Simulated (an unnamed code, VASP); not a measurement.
## CeP2Pd2: VASP beside the unnamed code

Wanted: the spread between two codes on one cell, functional and k mesh. Other levels of theory on this material are compared in a session of their own.

Method: plane waves, with VASP 6.6.1 beside it; single point at PBEsol and single point at PBE, in the unnamed code.

In doubt: a part-filled 4f shell, where there is one, can sit in one of many states, so energies may not be the lowest and differences between runs may mislead; derivatives with an open 4f shell can jump between states, which bears on forces and vibrations.

## Step 1: Set-up

Symmetry: I4/mmm, No. 139, tetragonal system. Conventional cell: a = 4.136 Å, b = 4.136 Å, c = 10.032 Å, α = 90.00°, β = 90.00°, γ = 90.00°. Ce has 8 P at 3.13 Å and 8 Pd at 3.25 Å nearest. Nearest to Pd lie 4 P at 2.49 Å and 4 Pd at 2.92 Å and 4 Ce at 3.25 Å. P has 1 P at 2.24 Å and 4 Pd at 2.49 Å and 4 Ce at 3.13 Å nearest. Farther neighbours are not listed.

As a file:

```xyz
5
Lattice="-2.0680 2.0680 5.0160 2.0680 -2.0680 5.0160 2.0680 2.0680 -5.0160" Properties=species:S:1:pos:R:3 pbc="T T T"
Ce    0.0000    0.0000    0.0000
Pd    2.0680    0.0000    2.5080
Pd    0.0000    2.0680    2.5080
P     0.0000    0.0000    6.1339
P     0.0000    0.0000    3.8980
```

## Step 2: VASP: single point, PBEsol

A single point gives forces, pressure and levels at one fixed geometry, so differences don't come from the geometry; what else differs is listed under the comparison.

Lines of VASP's logs that name or quote its potential files are left out.

INCAR

```
SYSTEM = CeP2Pd2
PREC = Accurate
ENCUT = 400
EDIFF = 1E-06
NELM = 150
ISMEAR = 1
SIGMA = 0.1
LREAL = .FALSE.
ALGO = Normal
GGA = PS
NBANDS = 29
ISPIN = 2
MAGMOM = 1 0 0 0 0
LMAXMIX = 6
AMIX = 0.2
BMIX = 1E-04
AMIX_MAG = 0.8
BMIX_MAG = 1E-04
LORBIT = 11
LWAVE = .FALSE.
LCHARG = .FALSE.
KPAR = 4
```

POSCAR

```
CeP2Pd2
1.0
   -2.0679780700      2.0679780700      5.0159599700
    2.0679780700     -2.0679780700      5.0159599700
    2.0679780700      2.0679780700     -5.0159599700
Ce Pd P
1 2 2
Direct
    0.0000000000      0.0000000000      0.0000000000
    0.2500000000      0.7500000000      0.5000000000
    0.7500000000      0.2500000000      0.5000000000
    0.6114429700      0.6114429700      0.0000000000
    0.3885570300      0.3885570300      0.0000000000
```

KPOINTS

```
Automatic mesh
0
Gamma
10 10 10
0 0 0
```

PAW data sets: Ce, Pd and P (PBE family, release 64).

Command:

```console
$ mpirun -np 4 vasp_std
```

Numbers of over 12 decimals in the logs are rounded to 6 here.

The log of the run:

```text
[banner, memory and clock lines left out]
running    4 mpi-ranks, on    1 nodes
 distrk:  each k-point on    1 cores,    4 groups
 distr:  one band on    1 cores,    1 groups

 POSCAR found type information on POSCAR CePdP
 POSCAR found :  3 types and       5 ions
|                                                                             |
|               ----> ADVICE to this user running VASP <----                  |
|                                                                             |
|     You enforced a specific xc type in the INCAR file but a different       |
|     [... a line on the potential file left out ...]
|     I HOPE YOU KNOW WHAT YOU ARE DOING!                                     |
|                                                                             |

 LDA part: xc-table for (Slater+PW92), standard interpolation
 POSCAR, INCAR and KPOINTS ok, starting setup
 FFT: planning ... GRIDC
 FFT: planning ... GRID_SOFT
 FFT: planning ... GRID
 WAVECAR not read
 entering main loop
       N       E                     dE             d eps       ncg     rms          rms(c)
DAV:   1     0.280145042574E+03    0.28015E+03   -0.15403E+04 11840   0.133E+03
DAV:   2     0.403215988413E+01   -0.27611E+03   -0.25601E+03 13626   0.290E+02
DAV:   3    -0.345261365087E+02   -0.38558E+02   -0.35454E+02 16270   0.103E+02
DAV:   4    -0.362958081432E+02   -0.17697E+01   -0.17181E+01 17249   0.218E+01
DAV:   5    -0.363976043484E+02   -0.10180E+00   -0.10155E+00 19474   0.456E+00    0.174E+01
DAV:   6    -0.358062976661E+02    0.59131E+00   -0.11552E+01 17376   0.212E+01    0.144E+01
DAV:   7    -0.353003555509E+02    0.50594E+00   -0.47834E+00 16659   0.122E+01    0.975E+00
DAV:   8    -0.351989482949E+02    0.10141E+00   -0.81528E-01 17506   0.849E+00    0.837E+00
DAV:   9    -0.351653613801E+02    0.33587E-01   -0.10715E+00 16573   0.652E+00    0.426E+00
DAV:  10    -0.350580146752E+02    0.10735E+00   -0.21313E-01 18272   0.435E+00    0.767E-01
DAV:  11    -0.350557072390E+02    0.23074E-02   -0.17432E-02 16728   0.667E-01    0.481E-01
DAV:  12    -0.350556834938E+02    0.23745E-04   -0.81178E-03 15894   0.468E-01    0.408E-01
DAV:  13    -0.350550187269E+02    0.66477E-03   -0.38193E-03 18023   0.527E-01    0.201E-01
DAV:  14    -0.350549863391E+02    0.32388E-04   -0.20135E-04 14944   0.849E-02    0.138E-01
DAV:  15    -0.350548959639E+02    0.90375E-04   -0.13437E-04 18373   0.900E-02    0.515E-02
DAV:  16    -0.350548865620E+02    0.94019E-05   -0.22097E-05 18205   0.301E-02    0.256E-02
DAV:  17    -0.350548832723E+02    0.32897E-05   -0.45432E-06 12826   0.139E-02    0.137E-02
DAV:  18    -0.350548827995E+02    0.47281E-06   -0.11594E-06  9975   0.834E-03
   1 F= -.35054883E+02 E0= -.35057308E+02  d E =0.727476E-02  mag=     0.3285
```

Parts of OUTCAR (step 2):

```text
ion  position               nearest neighbor table
   1  0.000  0.000  0.000-   3 3.25   2 3.25   2 3.25   3 3.25   2 3.25   3 3.25   3 3.25   2 3.25

  LATTYP: Found a body centered tetragonal cell.
 ALAT       =     4.1359561400
 C/A-ratio  =     2.4255382795

 Subroutine GETGRP returns: Found 16 space group operations
 (whereof 16 operations were pure point group operations)

The static configuration has the point symmetry D_4h.

 Found    102 irreducible k-points:

   k-points           NKPTS =    102   k-points in BZ     NKDIM =    102   number of bands    NBANDS=     29

   dimension x,y,z NGX =    40 NGY =   40 NGZ =   40
   dimension x,y,z NGXF=    80 NGYF=   80 NGZF=   80

   ENCUT  =  400.0 eV  29.40 Ry    5.42 a.u.   9.47  9.47  9.47*2*pi/ulx,y,z

   NELECT =      42.0000    total number of electrons

 k-points in reciprocal lattice and weights: Automatic mesh
   0.00000000  0.00000000  0.00000000       0.001
   0.10000000 -0.00000000  0.00000000       0.008
   0.20000000 -0.00000000  0.00000000       0.008
   0.30000000  0.00000000  0.00000000       0.008
   0.40000000  0.00000000 -0.00000000       0.008
   0.50000000  0.00000000  0.00000000       0.004
   0.10000000  0.10000000  0.00000000       0.008
   0.20000000  0.10000000  0.00000000       0.016
   0.30000000  0.10000000  0.00000000       0.016
[...]
-0.40000000 -0.40000000  0.40000000       0.002
   0.50000000  0.50000000  0.50000000       0.001

 average (electrostatic) potential at core
       1 -74.0890       2 -71.0437       3 -71.0437       4 -79.4654       5 -79.4654

 E-fermi :   9.9941

 spin component 1
 k-point     1 :       0.0000    0.0000    0.0000
  band No.  band energies     occupation
    ...
     18       7.8612      1.00000
     19       8.6786      1.00000
     20       8.7082      1.00000
     21       8.9891      1.00000
     22       8.9891      1.00000
     23      10.1397     -0.02954
     24      10.1615     -0.01970
     25      10.2176     -0.00347
     26      10.2684     -0.00036
     27      10.2684     -0.00036
    ...

 k-point     2 :       0.1000   -0.0000    0.0000
  band No.  band energies     occupation
    ...
     18       7.7985      1.00000
     19       8.4867      1.00000
     20       8.8003      1.00000
     21       8.9996      1.00000
     22       9.3172      1.00000
     23      10.1467     -0.02647
     24      10.1767     -0.01345
     25      10.2247     -0.00263
     26      10.2624     -0.00049
     27      10.2715     -0.00031
    ...

 k-point     3 :       0.2000   -0.0000    0.0000
  band No.  band energies     occupation
    ...
     18       7.5736      1.00000
     19       8.4186      1.00000
     20       8.6417      1.00000
     21       9.3458      1.00000
     22       9.7220      1.00041
     23      10.1556     -0.02237
     24      10.2215     -0.00298
     25      10.2228     -0.00284
     26      10.2797     -0.00020
     27      10.2975     -0.00008
    ...

 k-point     4 :       0.3000    0.0000    0.0000
  band No.  band energies     occupation
    ...
     18       7.3761      1.00000
     19       8.4201      1.00000
     20       8.6360      1.00000
     21       9.7140      1.00027
     22       9.9588      0.77877
     23      10.1598     -0.02042
     24      10.2184     -0.00337
     25      10.2449     -0.00111
     26      10.3256     -0.00001
     27      10.3331     -0.00001
    ...

 k-point     5 :       0.4000    0.0000   -0.0000
  band No.  band energies     occupation
    ...
     17       6.7288      1.00000
     18       7.3827      1.00000
     19       8.2617      1.00000
     20       9.1212      1.00000
     21       9.8822      1.03346
     22      10.0457      0.12083
     23      10.1677     -0.01699
     24      10.2466     -0.00104
     25      10.2474     -0.00100
     26      10.2944     -0.00009
    ...

 k-point     6 :       0.5000    0.0000    0.0000
  band No.  band energies     occupation
    ...
     17       6.6108      1.00000
     18       7.3800      1.00000
     19       8.2060      1.00000
     20       9.4583      1.00000
     21       9.9205      0.97158
     22      10.0731      0.01252
     23      10.1768     -0.01339
     24      10.2448     -0.00112
     25      10.2826     -0.00017
     26      10.3023     -0.00006
    ...

  Total       -3.7724107     -3.7724107     -2.9965477      0.0000000     -0.0000000      0.0000000
  in kB      -70.4406963    -70.4406963    -55.9533206      0.0000000     -0.0000000      0.0000000
  external PRESSURE =     -65.6115711 kB  Pullay stress =       0.0000000 kB

  energy-cutoff  :      400.00
  volume of cell :       85.80
      direct lattice vectors                 reciprocal lattice vectors
    -2.067978070  2.067978070  5.015959970     0.000000000  0.241782061  0.099681816
     2.067978070 -2.067978070  5.015959970     0.241782061  0.000000000  0.099681816
     2.067978070  2.067978070 -5.015959970     0.241782061  0.241782061  0.000000000

 POSITION                                       TOTAL-FORCE (eV/Angst)
 -----------------------------------------------------------------------------------
      0.00000      0.00000      0.00000        -0.000000     -0.000000     -0.000000
      2.06798      0.00000      2.50798        -0.000000     -0.000000      0.000000
      0.00000      2.06798      2.50798        -0.000000     -0.000000      0.000000
      0.00000      0.00000      6.13395         0.000000      0.000000      0.199738
      0.00000      0.00000      3.89797        -0.000000     -0.000000     -0.199738
 -----------------------------------------------------------------------------------
    total drift:                                0.000000     -0.000000     -0.000000

  FREE ENERGIE OF THE ION-ELECTRON SYSTEM (eV)
  ---------------------------------------------------
  free  energy   TOTEN  =       -35.0548827995 eV

  energy  without entropy=      -35.0621575548  energy(sigma->0) =      -35.05730772

 total charge
# of ion       s       p       d       f       tot
--------------------------------------------------
    1        1.991   5.701   0.816   1.050   9.559
    2        0.447   0.576   8.615   0.000   9.637
    3        0.447   0.576   8.615   0.000   9.637
    4        1.003   1.400   0.000   0.000   2.403
    5        1.003   1.400   0.000   0.000   2.403
--------------------------------------------------
tot          4.891   9.652  18.046   1.050  33.639

 magnetization (x)
# of ion       s       p       d       f       tot
--------------------------------------------------
    1       -0.001  -0.001   0.008   0.312   0.318
    2        0.000   0.000  -0.006   0.000  -0.006
    3        0.000   0.000  -0.006   0.000  -0.006
    4       -0.001  -0.003   0.000   0.000  -0.004
    5       -0.001  -0.003   0.000   0.000  -0.004
--------------------------------------------------
tot         -0.002  -0.006  -0.004   0.312   0.300

[... 6 further parts left out ...]
```

The run ends at a pressure of -6.56 GPa, with forces up to 0.20 eV/Å.

(Continued in part 2 of 2.)

[Lines on the potential files, build, host, timing and source positions are cut from VASP's logs without a mark.]

[Logs are printed without paths, hosts, clocks, repeated set-up lines and the standing remarks that a program may print on its own settings, such as how far it seeks lower states.]

[Hosts, paths, dates, database ids (printed as entryN), source tags and the programs' standing remarks are cut or masked in the printed files.]
